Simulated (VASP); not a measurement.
# Relaxed cell of Sr2CuO3: a test of cutoff and mesh

How far does the relaxed cell of Sr2CuO3 depend on cutoff and k mesh? The starting structure is a measured crystal structure from the Crystallography Open Database. The first relaxation on each setting starts from this cell expanded by 3 % in volume.

Program: VASP 6.6.1. Level of theory: Kohn-Sham DFT with plane waves and PAW; PBEsol. Results are calculated unless marked as measured.

## Step 1: Starting point

The structure is orthorhombic, space group Immm (No. 71). Conventional cell: a = 3.503 Å, b = 3.916 Å, c = 12.716 Å, α = 90.00°, β = 90.00°, γ = 90.00°. Nearest to Sr lie 7 O at 2.51 to 2.63 Å. Nearest to Cu lie 4 O at 1.96 to 1.97 Å. Nearest to O lie 1 Cu at 1.97 Å and 5 Sr at 2.51 to 2.63 Å. Nearest to O lie 2 Cu at 1.96 Å and 4 Sr at 2.57 Å. Farther neighbours and most contacts between anions are not listed.

## Step 2: Reference relaxation

This run starts from the cell of an earlier relaxation, which isn't shown; the restart sets up the plane waves anew.

INCAR

```
SYSTEM = Sr2CuO3
PREC = Accurate
ENCUT = 520
EDIFF = 1E-06
NELM = 100
ISMEAR = 0
SIGMA = 0.05
LREAL = .FALSE.
ALGO = Normal
GGA = PS
NBANDS = 34
ISPIN = 2
MAGMOM = 0 0 0.6 0 0 0
LASPH = .TRUE.
LMAXMIX = 4
LORBIT = 11
LWAVE = .FALSE.
LCHARG = .FALSE.
KPAR = 8
IBRION = 2
NSW = 50
ISIF = 3
EDIFFG = -0.006
```

POSCAR

```
Sr2CuO3
1.0
   -3.4946300057      0.0000000000      0.0000000000
    0.0000000000      3.9132513990      0.0000000000
    1.7473150029     -1.9566256995     -6.2645256437
Sr Cu O
2 1 3
Direct
    0.6468859442      0.1468859442      0.2937718883
    0.3531140558      0.8531140558      0.7062281117
    0.0000000000      0.5000000000      0.0000000000
    0.8453875477      0.3453875477      0.6907750955
    0.1546124523      0.6546124523      0.3092249045
    0.0000000000      0.0000000000      0.0000000000
```

KPOINTS

```
Automatic mesh
0
Gamma
8 8 8
0 0 0
```

PAW data sets: Sr_sv, Cu and O (PBE family, release 64).

Started as:

```console
$ mpirun -np 8 vasp_std
```

The program printed:

```text
[banner, memory and clock lines left out]
running    8 mpi-ranks, on    1 nodes
 distrk:  each k-point on    1 cores,    8 groups
 distr:  one band on    1 cores,    1 groups

 POSCAR found type information on POSCAR SrCuO
 POSCAR found :  3 types and       6 ions
|                                                                             |
|           W    W    AA    RRRRR   N    N  II  N    N   GGGG   !!!           |
|           W    W   A  A   R    R  NN   N  II  NN   N  G    G  !!!           |
|           W    W  A    A  R    R  N N  N  II  N N  N  G       !!!           |
|           W WW W  AAAAAA  RRRRR   N  N N  II  N  N N  G  GGG   !            |
|           WW  WW  A    A  R   R   N   NN  II  N   NN  G    G                |
|           W    W  A    A  R    R  N    N  II  N    N   GGGG   !!!           |
|                                                                             |
|     For optimal performance we recommend to set                             |
|       NCORE = 2 up to number-of-cores-per-socket                            |
|     NCORE specifies how many cores store one orbital (NPAR=cpu/NCORE).      |
|     This setting can greatly improve the performance of VASP for DFT.       |
|     The default, NCORE=1 might be grossly inefficient on modern             |
|     multi-core architectures or massively parallel machines. Do your        |
|     Unfortunately you need to use the default for GW and RPA                |
|     calculations (for HF NCORE is supported but not extensively tested      |
|     yet).                                                                   |
|                                                                             |

|                                                                             |
|               ----> ADVICE to this user running VASP <----                  |
|                                                                             |
|     You enforced a specific xc type in the INCAR file but a different       |
|     [... a line on the potential file left out ...]
|     I HOPE YOU KNOW WHAT YOU ARE DOING!                                     |
|                                                                             |

 LDA part: xc-table for (Slater+PW92), standard interpolation
 POSCAR, INCAR and KPOINTS ok, starting setup
 FFT: planning ... GRIDC
 FFT: planning ... GRID_SOFT
 FFT: planning ... GRID
 WAVECAR not read
 entering main loop
       N       E                     dE             d eps       ncg     rms          rms(c)
DAV:   1     0.464501595086E+03    0.46450E+03   -0.22805E+04 12986   0.160E+03
DAV:   2     0.100363714279E+02   -0.45447E+03   -0.41514E+03 14228   0.411E+02
DAV:   3    -0.431620185257E+02   -0.53198E+02   -0.51346E+02 19134   0.136E+02
DAV:   4    -0.456014881465E+02   -0.24395E+01   -0.24172E+01 20024   0.265E+01
DAV:   5    -0.457020654719E+02   -0.10058E+00   -0.10048E+00 19656   0.431E+00    0.362E+01
DAV:   6    -0.462771497635E+02   -0.57508E+00   -0.11566E+02 16918   0.154E+02    0.293E+01
DAV:   7    -0.367004984921E+02    0.95767E+01   -0.30384E+01 18576   0.949E+01    0.173E+01
DAV:   8    -0.376843587944E+02   -0.98386E+00   -0.10174E+01 17890   0.861E+01    0.953E+00
DAV:   9    -0.365210207673E+02    0.11633E+01   -0.63642E+00 17508   0.500E+01    0.241E+00
DAV:  10    -0.365034649954E+02    0.17556E-01   -0.66629E-01 20472   0.127E+01    0.821E-01
DAV:  11    -0.365090806851E+02   -0.56157E-02   -0.49953E-02 16662   0.110E+00    0.897E-01
DAV:  12    -0.365092295337E+02   -0.14885E-03   -0.30464E-03 20804   0.222E-01    0.913E-01
DAV:  13    -0.365108985825E+02   -0.16690E-02   -0.17151E-03 19386   0.618E-01    0.674E-01
DAV:  14    -0.365082159739E+02    0.26826E-02   -0.77760E-03 20410   0.245E+00    0.565E-01
DAV:  15    -0.365085351591E+02   -0.31919E-03   -0.19304E-03 20656   0.893E-01    0.488E-01
DAV:  16    -0.365087352908E+02   -0.20013E-03   -0.99290E-04 19026   0.382E-01    0.200E-01
DAV:  17    -0.365087011998E+02    0.34091E-04   -0.13979E-04 17038   0.806E-02    0.178E-01
DAV:  18    -0.365086897459E+02    0.11454E-04   -0.64083E-05 21184   0.845E-02    0.951E-02
DAV:  19    -0.365086688680E+02    0.20878E-04   -0.43020E-05 18534   0.170E-01    0.587E-02
DAV:  20    -0.365086687315E+02    0.13647E-06   -0.23785E-05 19112   0.640E-02    0.241E-02
DAV:  21    -0.365086691497E+02   -0.41823E-06   -0.23901E-06 11258   0.205E-02
   1 F= -.36508669E+02 E0= -.36508435E+02  d E =-.365087E+02  mag=     0.2421
 curvature:   0.00 expect dE= 0.000E+00 dE for cont linesearch  0.000E+00
 trial: gam= 0.00000 g(F)=  0.223E-05 g(S)=  0.799E-05 ort = 0.000E+00 (trialstep = 0.100E+01)
 search vector abs. value=  0.102E-04
 reached required accuracy - stopping structural energy minimisation
```

It took 62 s on 8 MPI ranks of Intel Xeon 6975P-C (Granite Rapids), shared host; peak memory 4.7 GiB.

Lines that name or quote the potential files are left out of all logs, and their timing lines are given in words.

From OUTCAR (step 2):

```text
ion  position               nearest neighbor table
   1  0.647  0.147  0.294-   4 2.49   6 2.54   6 2.54   5 2.63   5 2.63   5 2.63   5 2.63   3 3.20
                             3 3.20   3 3.20   3 3.20   2 3.68   2 3.68   2 3.68   2 3.68   2 3.68
   2  0.353  0.853  0.706-   5 2.49   6 2.54   6 2.54   4 2.63   4 2.63   4 2.63   4 2.63   3 3.20
                             3 3.20   3 3.20   3 3.20   1 3.68   1 3.68   1 3.68   1 3.68   1 3.68
   3  0.000  0.500  0.000-   4 1.94   5 1.94   6 1.96   6 1.96   1 3.20   2 3.20   1 3.20   2 3.20
                             1 3.20   2 3.20   1 3.20   2 3.20
   4  0.845  0.345  0.691-   3 1.94   1 2.49   2 2.63   2 2.63   2 2.63   2 2.63
   5  0.155  0.655  0.309-   3 1.94   2 2.49   1 2.63   1 2.63   1 2.63   1 2.63
   6  0.000  0.000  0.000-   3 1.96   3 1.96   1 2.54   2 2.54   1 2.54   2 2.54

  LATTYP: Found a body centered orthorhombic cell.
 ALAT       =     3.4946300057
 B/A-ratio  =     1.1197899041
 C/A-ratio  =     3.5852297001

 Subroutine GETGRP returns: Found  8 space group operations
 (whereof  8 operations were pure point group operations)

The static configuration has the point symmetry D_2h.

 Found     95 irreducible k-points:

   k-points           NKPTS =     95   k-points in BZ     NKDIM =     95   number of bands    NBANDS=     34

   dimension x,y,z NGX =    28 NGY =   30 NGZ =   54
   dimension x,y,z NGXF=    56 NGYF=   60 NGZF=  108

   ENCUT  =  520.0 eV  38.22 Ry    6.18 a.u.   6.50  7.28 12.63*2*pi/ulx,y,z

   NELECT =      49.0000    total number of electrons

 k-points in reciprocal lattice and weights: Automatic mesh
   0.00000000  0.00000000  0.00000000       0.002
   0.12500000  0.00000000  0.00000000       0.008
   0.25000000  0.00000000  0.00000000       0.008
   0.37500000  0.00000000  0.00000000       0.008
   0.50000000  0.00000000  0.00000000       0.004
   0.00000000  0.12500000 -0.00000000       0.008
   0.12500000  0.12500000 -0.00000000       0.016
   0.25000000  0.12500000 -0.00000000       0.016
   0.37500000  0.12500000 -0.00000000       0.016
[...]
0.00000000  0.25000000  0.37500000       0.004
   0.00000000  0.00000000  0.50000000       0.002

 average (electrostatic) potential at core
       1 -35.4100       2 -35.4100       3 -67.5733       4 -70.5581       5 -70.5581
       6 -71.0240

 E-fermi :   3.8482

 spin component 1
 k-point     1 :       0.0000    0.0000    0.0000
  band No.  band energies     occupation
    ...
     21       1.9250      1.00000
     22       2.1150      1.00000
     23       2.1753      1.00000
     24       2.2611      1.00000
     25       2.4616      1.00000
     26       5.4084      0.00000
     27       6.9052      0.00000
     28       7.5955      0.00000
     29       9.3656      0.00000
     30       9.4051      0.00000
    ...

 k-point     2 :       0.1250    0.0000    0.0000
  band No.  band energies     occupation
    ...
     21       1.7365      1.00000
     22       1.9767      1.00000
     23       2.1966      1.00000
     24       2.2287      1.00000
     25       2.2957      1.00000
     26       5.7505      0.00000
     27       7.2200      0.00000
     28       8.0638      0.00000
     29       9.4849      0.00000
     30       9.6232      0.00000
    ...

 k-point     3 :       0.2500    0.0000    0.0000
  band No.  band energies     occupation
    ...
     21       1.7081      1.00000
     22       1.7916      1.00000
     23       2.0263      1.00000
     24       2.0491      1.00000
     25       2.3324      1.00000
     26       6.4432      0.00000
     27       8.0453      0.00000
     28       8.9824      0.00000
     29       9.6592      0.00000
     30      10.1414      0.00000
    ...

 k-point     4 :       0.3750    0.0000    0.0000
  band No.  band energies     occupation
    ...
     21       1.4969      1.00000
     22       1.7820      1.00000
     23       1.9046      1.00000
     24       1.9309      1.00000
     25       2.4661      1.00000
     26       7.0135      0.00000
     27       8.8491      0.00000
     28       9.2494      0.00000
     29       9.7694      0.00000
     30      10.3634      0.00000
    ...

 k-point     5 :       0.5000    0.0000    0.0000
  band No.  band energies     occupation
    ...
     21       1.4214      1.00000
     22       1.7425      1.00000
     23       1.8904      1.00000
     24       1.8991      1.00000
     25       2.5401      1.00000
     26       7.1837      0.00000
     27       9.1333      0.00000
     28       9.2684      0.00000
     29       9.7866      0.00000
     30      10.1186      0.00000
    ...

 k-point     6 :       0.0000    0.1250   -0.0000
  band No.  band energies     occupation
    ...
     21       1.7873      1.00000
     22       1.8597      1.00000
     23       2.1916      1.00000
     24       2.4158      1.00000
     25       2.8192      1.00000
     26       5.6939      0.00000
     27       7.1119      0.00000
     28       7.9240      0.00000
     29       9.3060      0.00000
     30       9.5934      0.00000
    ...

  Total       -0.0144330      0.0107353     -0.0258859     -0.0000000      0.0000000      0.0000000
  in kB       -0.2699223      0.2007695     -0.4841139     -0.0000000      0.0000000      0.0000000
  external PRESSURE =      -0.1844222 kB  Pullay stress =       0.0000000 kB

  energy-cutoff  :      520.00
  volume of cell :       85.67
      direct lattice vectors                 reciprocal lattice vectors
    -3.494630006  0.000000000  0.000000000    -0.286153326  0.000000000 -0.079814503
     0.000000000  3.913251399  0.000000000     0.000000000  0.255541977 -0.079814503
     1.747315003 -1.956625699 -6.264525644     0.000000000  0.000000000 -0.159629006

 POSITION                                       TOTAL-FORCE (eV/Angst)
 -----------------------------------------------------------------------------------
     -1.74732      0.00000     -1.84034        -0.000000      0.000000      0.002343
      0.00000      1.95663     -4.42418         0.000000     -0.000000     -0.002343
      0.00000      1.95663      0.00000        -0.000000     -0.000000      0.000000
     -1.74732     -0.00000     -4.32738        -0.000000      0.000000      0.004200
     -0.00000      1.95663     -1.93715         0.000000     -0.000000     -0.004200
      0.00000      0.00000      0.00000         0.000000      0.000000      0.000000
 -----------------------------------------------------------------------------------
    total drift:                               -0.000000     -0.000000     -0.000000

  FREE ENERGIE OF THE ION-ELECTRON SYSTEM (eV)
  ---------------------------------------------------
  free  energy   TOTEN  =       -36.5086691497 eV

  energy  without entropy=      -36.5082009291  energy(sigma->0) =      -36.50843504

 reached required accuracy - stopping structural energy minimisation

 total charge
# of ion       s       p       d       tot
------------------------------------------
    1        2.011   5.779   0.265   8.055
    2        2.011   5.779   0.265   8.055
    3        0.426   0.438   9.114   9.977
    4        1.550   3.400   0.000   4.950
    5        1.550   3.400   0.000   4.950
    6        1.560   3.414   0.000   4.974
--------------------------------------------------
tot          9.108  22.211   9.644  40.962

 magnetization (x)
# of ion       s       p       d       tot
------------------------------------------
    1        0.000   0.000   0.000   0.000
    2        0.000   0.000   0.000   0.000
    3       -0.002   0.004   0.132   0.134
    4        0.001   0.023   0.000   0.024
    5        0.001   0.023   0.000   0.024
    6        0.003   0.044   0.000   0.047
--------------------------------------------------
tot          0.003   0.095   0.132   0.231

[... 6 further parts left out ...]
```

CONTCAR:

```
Sr2CuO3
   1.00000000000000
    -3.4946300056999999    0.0000000000000000    0.0000000000000000
     0.0000000000000000    3.9132513990000000    0.0000000000000000
     1.7473150029000000   -1.9566256995000000   -6.2645256436999999
  Sr              Cu              O
     2     1     3
Direct
     0.6468859442000010    0.1468859442000010    0.2937718883000002
     0.3531140557999990    0.8531140557999990    0.7062281116999998
     0.0000000000000000    0.5000000000000000    0.0000000000000000
     0.8453875476999997    0.3453875476999997    0.6907750955000012
     0.1546124523000003    0.6546124523000003    0.3092249044999988
     0.0000000000000000    0.0000000000000000    0.0000000000000000
```

Experiment finds antiferromagnetic order in this phase (below 5.5 K, arxiv:1501.02334), so this ferromagnetic run describes another state. The PAW data sets were made with PBE, which is usual practice but a small mismatch for other functionals. Oxides and halides of Cu are often magnetic insulators, and a metal at this level, without U or exact exchange, may be an artefact. The run keeps the 8 symmetry operations of its start, so it cannot find a distortion of lower symmetry.

The reference relaxation ends at 14.278 Å³ an atom.

## Step 3: Relaxation with a cutoff of 400 eV

Against step 2 the input has ENCUT = 400. This run starts from the cell of an earlier relaxation, which isn't shown; the restart sets up the plane waves anew.

Edit INCAR of step 2 so:

```diff
@@ -2,3 +2,3 @@
 PREC = Accurate
-ENCUT = 520
+ENCUT = 400
 EDIFF = 1E-06
```

POSCAR

```
Sr2CuO3
1.0
   -3.4562114174      0.0000000000      0.0000000000
    0.0000000000      3.8861777885      0.0000000000
    1.7281057087     -1.9430888943     -6.2405693262
Sr Cu O
2 1 3
Direct
    0.6470890835      0.1470890835      0.2941781669
    0.3529109165      0.8529109165      0.7058218331
    0.0000000000      0.5000000000      0.0000000000
    0.8450658965      0.3450658965      0.6901317930
    0.1549341035      0.6549341035      0.3098682070
    0.0000000000      0.0000000000      0.0000000000
```

KPOINTS is that of step 2.

Started as:

```console
$ mpirun -np 8 vasp_std
```

The program printed:

```text
[banner, memory and clock lines left out]
running    8 mpi-ranks, on    1 nodes
[...]
[... a notice as in an earlier step ...]

 [... a notice as in an earlier step ...]

 LDA part: xc-table for (Slater+PW92), standard interpolation
 POSCAR, INCAR and KPOINTS ok, starting setup
[...]
entering main loop
       N       E                     dE             d eps       ncg     rms          rms(c)
DAV:   1     0.406609066617E+03    0.40661E+03   -0.19558E+04 12992   0.132E+03
DAV:   2     0.917388651216E+00   -0.40569E+03   -0.37138E+03 14250   0.362E+02
DAV:   3    -0.438080787237E+02   -0.44725E+02   -0.43423E+02 19524   0.121E+02
DAV:   4    -0.456526194722E+02   -0.18445E+01   -0.18311E+01 19896   0.223E+01
[...]
DAV:  22    -0.365366901003E+02   -0.26436E-04   -0.16253E-05 19082   0.664E-02    0.299E-02
DAV:  23    -0.365366954186E+02   -0.53183E-05   -0.32264E-06 13524   0.268E-02    0.154E-02
DAV:  24    -0.365366948660E+02    0.55258E-06   -0.20631E-06 10768   0.239E-02
   1 F= -.36536695E+02 E0= -.36536462E+02  d E =-.365367E+02  mag=     0.2430
[... from here on, the cycles between the ionic steps are left out ...]
   2 F= -.36537175E+02 E0= -.36536946E+02  d E =-.480424E-03  mag=     0.2428
   3 F= -.36540170E+02 E0= -.36539937E+02  d E =-.347485E-02  mag=     0.2427
   4 F= -.36540169E+02 E0= -.36539936E+02  d E =-.347381E-02  mag=     0.2427
   5 F= -.36540422E+02 E0= -.36540190E+02  d E =-.253448E-03  mag=     0.2427
   6 F= -.36540435E+02 E0= -.36540202E+02  d E =-.266113E-03  mag=     0.2427
   7 F= -.36540414E+02 E0= -.36540181E+02  d E =-.245072E-03  mag=     0.2427
   8 F= -.36540436E+02 E0= -.36540203E+02  d E =-.267213E-03  mag=     0.2427
   9 F= -.36540436E+02 E0= -.36540203E+02  d E =-.267252E-03  mag=     0.2427
  10 F= -.36540435E+02 E0= -.36540203E+02  d E =0.139588E-05  mag=     0.2427
  11 F= -.36540438E+02 E0= -.36540206E+02  d E =-.160857E-05  mag=     0.2427
  12 F= -.36540437E+02 E0= -.36540205E+02  d E =-.109571E-05  mag=     0.2427
  13 F= -.36540441E+02 E0= -.36540210E+02  d E =-.427500E-05  mag=     0.2427
  14 F= -.36540431E+02 E0= -.36540203E+02  d E =0.571868E-05  mag=     0.2429
  15 F= -.36540440E+02 E0= -.36540210E+02  d E =-.347279E-05  mag=     0.2428
[...]
reached required accuracy - stopping structural energy minimisation
```

Run time: 2.7 min. Hardware: 8 MPI ranks; peak memory 3.5 GiB; 21 min of CPU time.

Parts of OUTCAR (step 3):

```text
  Total       -0.0031331     -0.0023907     -0.0003638     -0.0000000     -0.0000000      0.0000000
  in kB       -0.0604910     -0.0461578     -0.0070236     -0.0000000     -0.0000000      0.0000000
  external PRESSURE =      -0.0378908 kB  Pullay stress =       0.0000000 kB

 POSITION                                       TOTAL-FORCE (eV/Angst)
 -----------------------------------------------------------------------------------
     -1.71999      0.00000     -1.83133        -0.000000      0.000000      0.003915
      0.00000      1.93952     -4.38752        -0.000000     -0.000000     -0.003915
     -0.00000      1.93952     -0.00000         0.000000      0.000000     -0.000000
     -1.71999     -0.00000     -4.28964         0.000000     -0.000000     -0.000589
      0.00000      1.93952     -1.92920        -0.000000      0.000000      0.000589
     -0.00000      0.00000     -0.00000        -0.000000      0.000000     -0.000000
 -----------------------------------------------------------------------------------
    total drift:                               -0.000000      0.000000      0.000000

  FREE ENERGIE OF THE ION-ELECTRON SYSTEM (eV)
  ---------------------------------------------------
  free  energy   TOTEN  =       -36.5404404982 eV

  energy  without entropy=      -36.5399801503  energy(sigma->0) =      -36.54021032

 magnetization (x)
# of ion       s       p       d       tot
------------------------------------------
    1        0.000   0.000   0.000   0.001
    2        0.000   0.000   0.000   0.001
    3       -0.002   0.004   0.132   0.134
    4        0.001   0.024   0.000   0.025
    5        0.001   0.024   0.000   0.025
    6        0.003   0.044   0.000   0.047
--------------------------------------------------
tot          0.004   0.095   0.132   0.232

[... 2 parts as in an earlier step ...]

[... 2 further parts left out ...]
[key lines of the parts left out:]
E-fermi :   4.0864
```

Logs of long relaxations may skip ionic steps without a mark.

With a cutoff of 400 eV the cell ends at 13.831 Å³ an atom, -3.14 % from the reference.

[end of part 1 of 2]

[Lines on the potential files, build, host, timing and source positions are cut from VASP's logs without a mark.]

[Logs are printed without paths, hosts, clocks, repeated set-up lines and the standing remarks that a program may print on its own settings, such as how far it seeks lower states.]

[Hosts, paths, dates, database ids (printed as entryN), source tags and the programs' standing remarks are cut or masked in the printed files.]
